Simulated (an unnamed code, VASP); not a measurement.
# Cross-check of ZnSe (Stilleite) between VASP and the unnamed code, part 2 of 2

Wanted: the spread between two codes on one cell, functional and k mesh. The cell is taken from a series of runs on this material, whose earlier steps may have relaxed, scaled, displaced or heated it; both programs get it as it stands.

VASP 6.6.1 and the unnamed code.

So far: The structure; VASP: zone-centre phonons, PBE.

## 3. The unnamed code: zone-centre phonons, PBE

Level of this step: the unnamed code beside VASP: Kohn-Sham DFT, plane waves, PBE (unnamed code).

The unnamed code runs on its PAW soft_1 files.

The same cell, functional and mesh now go to the unnamed code, which takes its cutoff from its data sets.

input.yaml reads:

```yaml
crystal:
  lattice:
    - [-0.0431307166, 2.8234557755, 2.9145745812]
    - [2.8234557755, -0.0431307166, 2.9145745812]
    - [2.7803250589, 2.7803250589, 0.0]
  atoms:
    - { symbol: Zn, position: [0.0025242154, 0.0025242154, -0.0025242154] }
    - { symbol: Se, position: [0.7474757846, 0.7474757846, 0.7525242154] }
kpoints:
  mp_grid: { grid: [12, 12, 12] }
hamiltonian:
  xc: pbe
  pseudopotentials: { kind: paw, paw: { folder: soft_1 } }
scf:
  occupations: { method: fixed }
output:
  eigenvalues: true
phonons:
  method: dfpt
```

Command:

```
$ dft run input.yaml --threads 4 --pin off --max-ram 10240MiB --backend cpu --events-out ev --progress --plain --runs-dir out
```

Numbers of over 12 decimals in the logs are rounded to 6 here.

What it wrote:

```text
zone centre: on kpoints.mp_grid the ground state, and the responses unless they are solved on pairs of k-points, stand on 476 of the mesh's 1728 k-points, reduced under 2 symmetry operations, with k and −k counted as one. Each operation leaves every solved displacement unchanged or reverses it
Engine: dft, aarch64-unknown-linux-gnu
Pseudopotentials: kind: paw
Pseudopotential: Zn, paw, valence charge 12, recommended cutoff 420 eV (normal), soft_1/Zn.paw
Pseudopotential: Se, paw, valence charge 16, recommended cutoff 420 eV (normal), soft_1/Se.paw
Functional definition: PBE
  parameter kappa = 0.804
  parameter beta = 0.066725
  exchange = pbe_x(kappa = kappa, mu = beta*pi^2/3)
  correlation = pbe_c(beta = beta)
Crystal: 2 atoms, lattice volume = 46.459 Å³
Basis set: ecut = 420 eV, 905 PW (Γ), exchange–correlation on 60×60×60 points (8 copies of the dense FFT grid, shifted against one another)
Bands: 18, of which v1, the nominal top of the filled ones, is band 14 counted from 1 (13 counted from 0)
Symmetry: 4 space group operations
k-points: 476 of 1728 (irreducible under 2 space group operations, time reversal used)
Non-local potential: Zn, projectors of the file, l = 0: 2, l = 1: 2, l = 2: 3, l = 3: 1
Non-local potential: Se, projectors of the file, l = 0: 2, l = 1: 2, l = 2: 3, l = 3: 1
PAW form: soft (Blöchl's): semilocal exchange-correlation on the pseudo side does not see the compensation charge
PAW one-centre angular grid: Zn, 590 points (default); XC on 64 Gauss nodes
PAW one-centre angular grid: Se, 590 points (default); XC on 64 Gauss nodes
Initial density: superposition of atomic densities (chi_scale 0.1, normalization cell, long waves kept (reshape's long-wave potential 0.00 eV rms))
Initial wavefunctions: pseudopotential atomic-orbital guess
Functional: x = pbe(κ = 0.804, μ = 0.219515), c = pbe(β = 0.066725)
SCF iter   1: F=—  HF=-8789.879374 eV  |F-HF|=—  |Δ(HF+E_count)|=         —  Δρ=6.13e-2  dr2=1.07e0  ethr=3.10e-3  ⟨swp⟩=4.3  Hψ=41205  notcnv=0  defer=793
preconditioner: auto → none  [insulator: Δε(μ)=0.909 eV  Ē_g=12.688 eV  n_scr=14 (ndim 8)  ℏωp=23.1 eV  f_vac=0.064  ε∞_Penn≈4.3]
SCF iter   2: F=—  HF=-8789.631579 eV  |F-HF|=—  |Δ(HF+E_count)|=   2.48e-1  Δρ=2.54e-2  dr2=2.02e-1  ethr=3.10e-3  ⟨swp⟩=3.0  Hψ=18912  notcnv=0  defer=921
SCF iter   3: F=—  HF=-8789.543514 eV  |F-HF|=—  |Δ(HF+E_count)|=   8.81e-2  Δρ=1.22e-2  dr2=3.64e-2  ethr=7.21e-4  ⟨swp⟩=2.0  Hψ=17155  notcnv=0  defer=917
SCF iter   4: F=—  HF=-8789.537980 eV  |F-HF|=—  |Δ(HF+E_count)|=   5.53e-3  Δρ=2.78e-3  dr2=2.08e-3  ethr=1.30e-4  ⟨swp⟩=2.0  Hψ=17166  notcnv=0  defer=923
SCF iter   5: F=—  HF=-8789.538243 eV  |F-HF|=—  |Δ(HF+E_count)|=   2.63e-4  Δρ=1.02e-3  dr2=3.14e-4  ethr=7.41e-6  ⟨swp⟩=2.0  Hψ=13811  notcnv=0  defer=952
SCF iter   6: F=—  HF=-8789.538331 eV  |F-HF|=—  |Δ(HF+E_count)|=   8.84e-5  Δρ=6.43e-5  dr2=1.62e-6  ethr=1.12e-6  ⟨swp⟩=2.9  Hψ=15956  notcnv=0  defer=952
SCF iter   7: F=—  HF=-8789.538331 eV  |F-HF|=—  |Δ(HF+E_count)|=   1.33e-7  Δρ=2.75e-5  dr2=3.08e-7  ethr=5.80e-9  ⟨swp⟩=2.0  Hψ=15232  notcnv=0  defer=12
SCF iter   8: F=—  HF=-8789.538331 eV  |F-HF|=—  |Δ(HF+E_count)|=   5.45e-8  Δρ=9.20e-6  dr2=2.10e-8  ethr=1.10e-9  ⟨swp⟩=2.0  Hψ=12376  notcnv=0  defer=18
SCF iter   9: F=—  HF=-8789.538331 eV  |F-HF|=—  |Δ(HF+E_count)|=   1.47e-9  Δρ=1.28e-6  dr2=5.05e-10  ethr=7.51e-11  ⟨swp⟩=2.0  Hψ=12107  notcnv=0  defer=17
SCF iter  10: F=-8789.538331 eV  HF=-8789.538331 eV  |F-HF|=1.82e-12  |Δ(HF+E_count)|=  1.46e-10  Δρ=1.60e-7  dr2=1.30e-11  ethr=1.00e-12  ⟨swp⟩=8.7  Hψ=53132  notcnv=0
SCF 1 converged in 10 iterations: F = -8789.538331 eV  dr2 = 1.30e-11
  greatest PAW one-centre occupation: 1.000 electrons in one spin orbital (limit 2), on the Se atom at site 1 (counted from 0), in its partial waves of l = 2
DFPT response loops at Γ: preconditioner auto → none (the input reference at scf.mixing.eps_inf says where Resta's filter doesn't serve); β = 0.50; Broyden in place of MSR1
SCF converged after 10 iterations
Free energy (F): -8789.538331 eV
Harris-Foulkes:  -8789.538331 eV  (|F-HF|=1.82e-12)
Internal energy: -8789.538331 eV  (E = F + TS)
E sigma→0 (E₀):  -8789.538331 eV
Fermi energy:    6.400512 eV
--- Per-component energies (eV) ---
  E_band       = -394.227399
  E_kinetic    = 257.732190
  E_local      = -4869.701765  (includes V_loc(G=0)·N_el)
  E_nonlocal   = 466.164609
  E_hartree    = 2250.731420
  E_xc         = -163.282781
  E_vxc        = -141.058508  (∫ρ·V_xc dr)
  E_paw        = -4028.238116  (= ΣΔE_a)
  E_vpaw       = -608.826131  (= ΣTr[D̂ρ^β])
  E_aug_tail   = -0.000617  (compensation charges beyond the density's cutoff)
  E_ewald      = -2702.943271
  E_smearing   = -0.000000  (= −TS)
  E_closure    = -0.000000  (closes the sum)
  Σ components = -8789.538331   (vs F -8789.538331, Δ=0.00e0)
--- Band table (eV; the first three rows and the last of 476) ---
  k-point 0: bands = [... 10 lower, 0.1524, 6.1771, 6.2181, 6.4005, 7.4556, 11.9038, 12.1119, 12.2756]
  k-point 1: bands = [... 10 lower, 0.1510, 5.5682, 6.1527, 6.1906, 8.0615, 12.0329, 12.0984, 12.2999]
  k-point 2: bands = [... 10 lower, 0.1484, 4.4445, 5.9857, 5.9893, 8.6928, 12.1364, 12.3438, 12.5729]
  k-point 475: bands = [... 10 lower, 0.2969, 1.4861, 4.1159, 4.4289, 9.3063, 10.0242, 16.6334, 17.3767]
--- Phonons (Γ-DFPT): 4 representative perturbations + reference, on 476 of 1728 k-points (Σ response iterations 12) ---
  k mesh reduced under 2 symmetry operations, with k and −k counted as one. Each operation leaves every solved displacement unchanged or reverses it
  ASR residual: 7.280e-5 → 0.000e0 eV/Å²; symmetrization residual: 1.244e-6 eV/Å²
  ASR residual per site (eV/Å²): 2.87e-5 7.28e-5
  Γ frequencies (cm⁻¹): 0.00 0.00 0.00 195.66 200.33 200.43
  non-analytic LO–TO correction: not included (Born effective charges unavailable; polar crystals: no LO–TO splitting at Γ)
```

Run time: 46 s. Hardware: 4 threads of Arm Neoverse V2, shared host; peak memory 1.4 GiB.

In the SCF lines HF is the Harris–Foulkes energy and dr2 the Hartree energy of the density residual, in eV; the loop may stop once dr2 is under the threshold and the program's other checks hold. Hψ counts applications of the Hamiltonian.

## 4. Side by side

Known differences besides the potentials themselves: fixed occupations in the unnamed code, narrow Gaussian smearing in VASP; the data sets hold 28 valence electrons in the unnamed code (on its PAW soft_1 files) and 18 in VASP; the cutoff is 420 eV in the unnamed code and 500 eV in VASP. Total energies have different zeros and are not compared.

The two programs side by side:

| quantity | unnamed code | VASP | difference |
| --- | --- | --- | --- |
| optical mode 1 (cm⁻¹) | 195.7 | 198.0 | -1.18 % |
| optical mode 2 to 3 (cm⁻¹) | 200.3 | 202.2 | -0.93 % |

Modes are paired by rising frequency, not by their patterns, so a pair may set unlike modes beside each other; they are those without the splitting of longitudinal modes.

## 5. Summary of results

```json
{
 "r.m.s. difference of the optical zone-centre modes, each program's sorted by frequency (zone-centre phonons, PBE)": "2.1 cm⁻¹",
 "difference in optical mode 1 (zone-centre phonons, PBE)": "-1.2 %"
}
```

What this shows: The r.m.s. difference of the optical zone-centre modes, each program's sorted by frequency is 2.1 cm⁻¹ (zone-centre phonons, PBE). The data sets hold unlike numbers of valence electrons (28 in the unnamed code and 18 in VASP), so part of the differences may come from the potentials. Among the rows given in per cent, the largest difference of the zone-centre phonons, PBE pair is in optical mode 1, -1.2 %. How closely two codes agree says nothing of how well the functional describes the real material.

[Lines on the potential files, build, host, timing and source positions are cut from VASP's logs without a mark.]

[Logs are printed without paths, hosts, clocks, repeated set-up lines and the standing remarks that a program may print on its own settings, such as how far it seeks lower states.]

[Hosts, paths, dates, database ids (printed as entryN), source tags and the programs' standing remarks are cut or masked in the printed files.]

[VASP runs that did not converge can be left out without a line of their own.]
